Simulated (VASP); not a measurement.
# CsSnBr3 (Pm-3m) in VASP: single point with PBE

Aim: the single point of CsSnBr3 with PBE.

Everything below comes from runs of VASP 6.6.1. Logs are shortened: lines on timing, memory, paths and dates and some standing lists are left out, and cuts for length are marked.

## 1. The cell of the first run

It takes space group Pm-3m (No. 221, cubic). The conventional cell has a = 5.916 Å, b = 5.916 Å, c = 5.916 Å, α = 90.00°, β = 90.00°, γ = 90.00°. Within 5.5 Å of Cs (site symmetry m-3m) lie 12 Br at 4.18 Å and 8 Sn at 5.12 Å. Sn (site symmetry m-3m) has 6 Br at 2.96 Å within 3.9 Å. Br (site symmetry 4/mmm) has 2 Sn at 2.96 Å within 3.9 Å.

## 2. Single point, PBE (41.41 Å³/atom)

File POSCAR:

```
CsSnBr3
1.0
    5.9158434427      0.0000000000      0.0000000000
    0.0000000000      5.9158434427      0.0000000000
    0.0000000000      0.0000000000      5.9158434427
Cs Sn Br
1 1 3
Direct
    0.0000000000      0.0000000000      0.0000000000
    0.5000000000      0.5000000000      0.5000000000
    0.0000000000      0.5000000000      0.5000000000
    0.5000000000      0.5000000000      0.0000000000
    0.5000000000      0.0000000000      0.5000000000
```

File INCAR.step1:

```
SYSTEM = CsSnBr3
PREC = Accurate
ENCUT = 400
EDIFF = 1E-6
ISMEAR = -1
SIGMA = 0.02
LREAL = .False.
LASPH = .True.
NELM = 120
ALGO = Normal
ISIF = 2
LWAVE = .False.
LCHARG = .True.
GGA = PE
NBANDS = 30
GGA_COMPAT = .False.
NEDOS = 2001
LORBIT = 11
```

File KPOINTS.step1:

```
Automatic mesh
0
Gamma
  4 4 4
  0 0 0
```

File INCAR.step2:

```
SYSTEM = CsSnBr3
PREC = Accurate
ENCUT = 400
EDIFF = 1E-6
ISMEAR = -5
SIGMA = 0.02
LREAL = .False.
LASPH = .True.
NELM = 120
ALGO = Normal
ISIF = 2
LWAVE = .False.
LCHARG = .False.
GGA = PE
LORBIT = 10
NEDOS = 1001
ICHARG = 11
GGA_COMPAT = .False.
```

File KPOINTS.step2:

```
Automatic mesh
0
Gamma
  6 6 6
  0 0 0
```

Potentials or basis: VASP PAW PBE potentials, release 64 (Cs_sv, Sn_d, Br).

Launch:

```sh
> cat potpaw_PBE.64/Cs_sv/POTCAR potpaw_PBE.64/Sn_d/POTCAR potpaw_PBE.64/Br/POTCAR > POTCAR
> cp INCAR.step1 INCAR
> cp KPOINTS.step1 KPOINTS
> mpirun -np 1 vasp_std > vasp.out
> cp INCAR.step2 INCAR
> cp KPOINTS.step2 KPOINTS
> mpirun -np 1 vasp_std > vasp.out
```

OUTCAR:

```text
SYSTEM = CsSnBr3
   PREC = Accurate
   ENCUT = 400
   EDIFF = 1E-6
   ISMEAR = -5
   LREAL = .False.
   LASPH = .True.
   NELM = 120
   ISIF = 2
   GGA = PE
   LORBIT = 10
   ICHARG = 11

 ion  position               nearest neighbor table
   1  0.000  0.000  0.000-
   2  0.500  0.500  0.500-   3 2.96   4 2.96   5 2.96   4 2.96   5 2.96   3 2.96
   3  0.000  0.500  0.500-   2 2.96   2 2.96
   4  0.500  0.500  0.000-   2 2.96   2 2.96
   5  0.500  0.000  0.500-   2 2.96   2 2.96

  LATTYP: Found a simple cubic cell.
 ALAT       =     5.9158434427

  Lattice vectors:

 A1 = (   5.9158434427,   0.0000000000,   0.0000000000)
 A2 = (   0.0000000000,   5.9158434427,   0.0000000000)
 A3 = (   0.0000000000,   0.0000000000,   5.9158434427)

Analysis of symmetry for initial positions (statically):
=====================================================================
 Subroutine PRICEL returns:
 Original cell was already a primitive cell.

 Routine SETGRP: Setting up the symmetry group for a
 simple cubic supercell.

 Subroutine GETGRP returns: Found 48 space group operations
 (whereof 48 operations were pure point group operations)
 out of a pool of 48 trial point group operations.

The static configuration has the point symmetry O_h .

Analysis of symmetry for dynamics (positions and initial velocities):
=====================================================================
 Subroutine PRICEL returns:
 Original cell was already a primitive cell.

 Routine SETGRP: Setting up the symmetry group for a
 simple cubic supercell.

 Subroutine GETGRP returns: Found 48 space group operations
 (whereof 48 operations were pure point group operations)
 out of a pool of 48 trial point group operations.

The dynamic configuration has the point symmetry O_h .

 Subroutine INISYM returns: Found 48 space group operations
 (whereof 48 operations are pure point group operations),
 and found     1 'primitive' translations

----------------------------------------------------------------------------------------

                                     Primitive cell

  volume of cell :     207.0380

  direct lattice vectors                    reciprocal lattice vectors
     5.915843443  0.000000000  0.000000000     0.169037604  0.000000000  0.000000000
[... 97 lines left out ...]
   POTIM  = 0.5000    time-step for ionic-motion
   TEBEG  =    0.0;   TEEND  =   0.0 temperature during run
   PSTRESS=    0.0 pullay stress
   NELECT =      44.0000    total number of electrons
   NUPDOWN=      -1.0000    fix difference up-down
   EMIN   =  10.00;   EMAX   =-10.00  energy-range for DOS
   EFERMI =   0.00;   METHOD = LEGACY
   ISMEAR =    -5;   SIGMA  =   0.02  broadening in eV -4-tet -1-fermi 0-gaus
   EFERMI_NEDOS =   21; number of points for ismear=-14 and -15
   IALGO  =     38    algorithm
   IMIX   =      4    mixing-type and parameters
     AMIX     =   0.40;   BMIX     =  1.00
     AMIX_MAG =   1.60;   BMIX_MAG =  1.00
  volume/ion in A,a.u.               =      41.41       279.43
  Fermi-wavevector in a.u.,A,eV,Ry     =   0.976958  1.846182 12.986028  0.954446
  Thomas-Fermi vector in A             =   2.107617
   LORBIT       =     10    0 simple, 1 ext, 2 COOP (PROOUT), +10 PAW based schemes
   GGA     = PE    functional components
   LHFCALC =     F    Hartree Fock is set to
   AEXX    =    0.0000 exact exchange contribution
   IVDW    =     0    specifies the selected vdW correction
   LEPSILON=     F    determine dielectric tensor
   LRPA    =     F    only Hartree local field effects (RPA)
 non-spin polarized calculation
 Fermi weights with tetrahedron method with Bloechl corrections
  energy-cutoff  :      400.00
  volume of cell :      207.04
 maximum number of plane-waves:      3840
 NGX is ok and might be reduce to    40

 number of electron      43.9999985 magnetization

 Free energy of the ion-electron system (eV)
  ---------------------------------------------------
  ext. energy  EPLUGINS =         0.00000000
  ---------------------------------------------------
  free energy    TOTEN  =       -15.83378096 eV

  energy without entropy =      -15.83378096  energy(sigma->0) =      -15.83378096

 E-fermi :   1.6874     XC(G=0):  -7.4958

 val. band max:        1.6723515224   @ k =   0.5000   0.5000   0.5000
 cond. band min:       2.3642874238   @ k =   0.5000   0.5000   0.5000
 fundamental gap:      0.6919359014
 Fermi energy:         1.6874300045

 k-point     1 :       0.0000    0.0000    0.0000
  band No.  band energies     occupation
      1     -20.3875      2.00000
      2     -20.3875      2.00000
      3     -20.3734      2.00000
      4     -20.3653      2.00000
      5     -20.3653      2.00000
      6     -20.3653      2.00000
[... 569 lines left out ...]
     25       2.3643      0.00000
     26       5.6336      0.00000

------------------------ aborting loop because EDIFF is reached ----------------------------------------

  FORCE on cell =-STRESS in cart. coord.  units (eV):
  Direction    XX          YY          ZZ          XY          YZ          ZX
  --------------------------------------------------------------------------------------
  -------------------------------------------------------------------------------------
  Total       -0.4271315     -0.4271315     -0.4271315      0.0000000      0.0000000     -0.0000000
  in kB       -3.3053861     -3.3053861     -3.3053861      0.0000000      0.0000000     -0.0000000
  external PRESSURE =      -3.3053861 kB  Pullay stress =       0.0000000 kB

 VOLUME and BASIS-vectors are now :
 -----------------------------------------------------------------------------
  energy-cutoff  :      400.00
  volume of cell :      207.04
      direct lattice vectors                 reciprocal lattice vectors
     5.915843443  0.000000000  0.000000000     0.169037604  0.000000000  0.000000000
     0.000000000  5.915843443  0.000000000     0.000000000  0.169037604  0.000000000
     0.000000000  0.000000000  5.915843443     0.000000000  0.000000000  0.169037604

 POSITION                                       TOTAL-FORCE (eV/Angst)
 -----------------------------------------------------------------------------------
      0.00000      0.00000      0.00000         0.000000      0.000000      0.000000
      2.95792      2.95792      2.95792         0.000000      0.000000      0.000000
      0.00000      2.95792      2.95792         0.000000      0.000000      0.000000
      2.95792      2.95792      0.00000         0.000000      0.000000      0.000000
      2.95792      0.00000      2.95792         0.000000      0.000000      0.000000
 -----------------------------------------------------------------------------------
    total drift:                                0.000000      0.000000     -0.000000

  FREE ENERGIE OF THE ION-ELECTRON SYSTEM (eV)
  ---------------------------------------------------
  free  energy   TOTEN  =       -15.8337809578 eV

  energy  without entropy=      -15.8337809578  energy(sigma->0) =      -15.83378096

 total charge

# of ion       s       p       d       tot
------------------------------------------
    1        1.838   4.712   0.010   6.561
    2        1.434   0.551   9.991  11.976
    3        1.612   3.234   0.008   4.855
    4        1.612   3.234   0.008   4.855
    5        1.612   3.234   0.008   4.855
--------------------------------------------------
tot          8.110  14.966  10.027  33.102
```

OUTCAR.step1:

```text
SYSTEM = CsSnBr3
   PREC = Accurate
   ENCUT = 400
   EDIFF = 1E-6
   ISMEAR = -1
   LREAL = .False.
   LASPH = .True.
   NELM = 120
   ISIF = 2
   GGA = PE
   LORBIT = 11

 ion  position               nearest neighbor table
   1  0.000  0.000  0.000-
[... 547 lines left out ...]
  free  energy   TOTEN  =       -15.7922195842 eV

  energy  without entropy=      -15.7922195830  energy(sigma->0) =      -15.79221958

 total charge

# of ion       s       p       d       tot
------------------------------------------
    1        1.838   4.712   0.010   6.561
    2        1.442   0.536   9.992  11.970
    3        1.612   3.240   0.008   4.860
    4        1.612   3.240   0.008   4.860
    5        1.612   3.240   0.008   4.860
--------------------------------------------------
tot          8.116  14.969  10.027  33.111
```

Run time: 75 s. Hardware: 1 thread of Intel Xeon Platinum 8259CL at 2.50GHz (Skylake/Cascade Lake), shared host; peak memory 0.27 GiB.

Results:

```
Valence electrons inside the program's atomic spheres : Cs 6.56; Sn 11.98; Br 4.86
```

Caveat: spin-orbit coupling is left out, which moves the levels of the heavy elements.
